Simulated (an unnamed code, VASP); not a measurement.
# P4S3 (Pnma): VASP beside the unnamed code, part 3 of 3

Wanted: the spread between two codes on one cell, functional and k mesh. Of the first pair: The structure shown is the start of the unnamed-code relaxation below; VASP solves that cell, so the two are compared at the walk's first step.

VASP 6.6.1 and the unnamed code.

So far. Step 3 (VASP: single point, PBEsol, start cell, pair 1): The run ends at a pressure of 0.06 GPa, with forces up to 0.20 eV/Å.

### Step 6. VASP: single point, PBEsol, relaxed cell, pair 2

Level of this step: PBEsol; plane waves and PAW (P, S) (VASP).

The same cell, functional, mesh and smearing now go to VASP, with its own data sets.

Contents of INCAR:

```
SYSTEM = P4S3
PREC = Accurate
ENCUT = 500
EDIFF = 1E-06
NELM = 120
ISMEAR = -1
SIGMA = 0.01
LREAL = .FALSE.
ALGO = Normal
GGA = PS
NBANDS = 96
LORBIT = 11
LWAVE = .FALSE.
LCHARG = .FALSE.
ISIF = 2
LASPH = .TRUE.
GGA_COMPAT = .FALSE.
EFERMI = MIDGAP
KPAR = 4
```

Contents of POSCAR:

```
P4S3
1.0
   10.8057711668      0.0000000000      0.0000000000
    0.0000000000      9.9009429909      0.0000000000
    0.0000000000      0.0000000000      6.4005474778
P S
16 12
Direct
    0.9353355875      0.8638802100      0.7654146335
    0.5646644125      0.1361197900      0.2654146335
    0.0646644125      0.3638802100      0.2345853665
    0.4353355875      0.6361197900      0.7345853665
    0.6620740953      0.2500000000      0.8104774574
    0.8379259047      0.7500000000      0.3104774574
    0.3379259047      0.7500000000      0.1895225426
    0.1620740953      0.2500000000      0.6895225426
    0.4116726547      0.2500000000      0.1067459890
    0.0883273453      0.7500000000      0.6067459890
    0.5883273453      0.7500000000      0.8932540110
    0.9116726547      0.2500000000      0.3932540110
    0.0646644125      0.1361197900      0.2345853665
    0.4353355875      0.8638802100      0.7345853665
    0.5646644125      0.3638802100      0.2654146335
    0.9353355875      0.6361197900      0.7654146335
    0.3143065265      0.9128106150      0.9797460926
    0.1856934735      0.4128106150      0.4797460926
    0.6856934735      0.0871893850      0.0202539074
    0.8143065265      0.9128106150      0.5202539074
    0.1856934735      0.0871893850      0.4797460926
    0.3143065265      0.5871893850      0.9797460926
    0.8143065265      0.5871893850      0.5202539074
    0.6856934735      0.4128106150      0.0202539074
    0.9668395381      0.2500000000      0.7078598258
    0.5331604619      0.7500000000      0.2078598258
    0.0331604619      0.7500000000      0.2921401742
    0.4668395381      0.2500000000      0.7921401742
```

Contents of KPOINTS:

```
Automatic mesh
0
Gamma
3 3 4
0 0 0
```

The projector-augmented-wave data sets are P and S (PBE family, release 64).

Launch:

```console
mpirun -np 4 vasp_std
```

Output:

```text
[banner, memory and clock lines left out]
running    4 mpi-ranks, on    1 nodes
[...]
[... a notice as in an earlier step ...]

 [... a notice as in an earlier step ...]

 LDA part: xc-table for (Slater+PW92), standard interpolation
 POSCAR, INCAR and KPOINTS ok, starting setup
[...]
entering main loop
       N       E                     dE             d eps       ncg     rms          rms(c)
DAV:   1     0.800363408144E+03    0.80036E+03   -0.61576E+04  2304   0.130E+03
DAV:   2    -0.684396579674E+02   -0.86880E+03   -0.83820E+03  2856   0.229E+02
DAV:   3    -0.147557027618E+03   -0.79117E+02   -0.78324E+02  2704   0.729E+01
DAV:   4    -0.150330834958E+03   -0.27738E+01   -0.27589E+01  3256   0.143E+01
[...]
DAV:  13    -0.148404337652E+03   -0.20581E-04   -0.37318E-05  2896   0.164E-02    0.224E-02
DAV:  14    -0.148404354542E+03   -0.16890E-04   -0.23832E-05  2600   0.137E-02    0.204E-02
DAV:  15    -0.148404355002E+03   -0.46012E-06   -0.17671E-06  1944   0.374E-03
   1 F= -.14840436E+03 E0= -.14840436E+03  d E =0.000000E+00
```

Hardware: 4 MPI ranks of Intel Xeon 6975P-C (Granite Rapids), shared host.

OUTCAR, selected parts (step 6):

```text
  Total       -1.0711728     -0.6845813     -1.2515799      0.0000000      0.0000000      0.0000000
  in kB       -2.5062284     -1.6017184     -2.9283279      0.0000000      0.0000000      0.0000000
  external PRESSURE =      -2.3454249 kB  Pullay stress =       0.0000000 kB

 POSITION                                       TOTAL-FORCE (eV/Angst)
 -----------------------------------------------------------------------------------
     10.10702      8.55323      4.89907        -0.010825     -0.021834     -0.046452
      6.10163      1.34771      1.69880         0.010825      0.021834     -0.046452
      0.69875      3.60276      1.50147         0.010825     -0.021834      0.046452
      4.70414      6.29819      4.70175        -0.010825      0.021834      0.046452
      7.15422      2.47524      5.18750        -0.035088      0.000000      0.048389
      9.05444      7.42571      1.98723         0.035088      0.000000      0.048389
      3.65155      7.42571      1.21305         0.035088      0.000000     -0.048389
      1.75134      2.47524      4.41332        -0.035088      0.000000     -0.048389
      4.44844      2.47524      0.68323         0.050723      0.000000     -0.020969
      0.95445      7.42571      3.88351        -0.050723      0.000000     -0.020969
      6.35733      7.42571      5.71731        -0.050723      0.000000      0.020969
      9.85133      2.47524      2.51704         0.050723      0.000000      0.020969
      0.69875      1.34771      1.50147         0.010825      0.021834      0.046452
      4.70414      8.55323      4.70175        -0.010825     -0.021834      0.046452
[...]
-----------------------------------------------------------------------------------
    total drift:                               -0.000000      0.000000      0.000000

  FREE ENERGIE OF THE ION-ELECTRON SYSTEM (eV)
  ---------------------------------------------------
  free  energy   TOTEN  =      -148.4043550025 eV

  energy  without entropy=     -148.4043550025  energy(sigma->0) =     -148.40435500

[... 1 part as in an earlier step ...]

[... 2 further parts left out ...]
[key lines of the parts left out:]
E-fermi :   3.3929
```

The run ends at a pressure of -0.23 GPa, with forces up to 0.060 eV/Å.

### Step 7. Side by side

What differs besides the data sets and the points named for the pairs above, as far as they apply: the cutoff is 420 eV in the unnamed code and 500 eV in VASP; the unnamed code's pressure holds a Pulay correction, VASP's none. Total energies have different zeros and are not compared.

Compared:

```tsv
quantity	unnamed code	VASP	difference
pressure (GPa)	0.00	-0.23	+0.23
gap on the k mesh (eV)	2.278	2.298	-0.020
```

Forces on 7 of the 28 atoms, those with the largest forces and the largest differences (eV/Å; atoms numbered as in POSCAR):

```tsv
atom	unnamed code x, y, z	VASP x, y, z
P5	-0.003, 0.000, -0.004	-0.035, 0.000, 0.048
P6	0.003, 0.000, -0.004	0.035, 0.000, 0.048
P7	0.003, 0.000, 0.004	0.035, 0.000, -0.048
P8	-0.003, 0.000, 0.004	-0.035, 0.000, -0.048
P10	-0.005, 0.000, 0.003	-0.051, 0.000, -0.021
P11	-0.005, 0.000, -0.003	-0.051, 0.000, 0.021
P12	0.005, 0.000, -0.003	0.051, 0.000, 0.021
```

The forces differ by 31 meV/Å r.m.s., where the r.m.s. force is 0.003 eV/Å in the unnamed code and 0.030 eV/Å in VASP: the atoms lie near their places of rest in the unnamed code, so a percentage would say little (all taken over all components). A gap on the mesh is an upper bound, since the band edges may lie between its points.

### Step 8. Results

```yaml
r_m_s_force_difference_single_point_pbesol_start_cell_pair_1: 30 meV/Å
r_m_s_force_difference_single_point_pbesol_relaxed_cell_pair_2: 31 meV/Å
```

In words: The r.m.s. force difference is 31 meV/Å (single point, PBEsol, relaxed cell, pair 2), beyond the 12 meV/Å picked in this series as the mark of a large difference. What causes the difference of the single point, PBEsol, start cell, pair 1 pair stays open here. What causes the difference of the single point, PBEsol, relaxed cell, pair 2 pair stays open here. How closely two codes agree says nothing of how well the functional describes the real material.

[Lines on the potential files, build, host, timing and source positions are cut from VASP's logs without a mark.]

[Logs are printed without paths, hosts, clocks, repeated set-up lines and the standing remarks that a program may print on its own settings, such as how far it seeks lower states.]

[Hosts, paths, dates, database ids (printed as entryN), source tags and the programs' standing remarks are cut or masked in the printed files.]

[VASP runs that did not converge can be left out without a line of their own.]
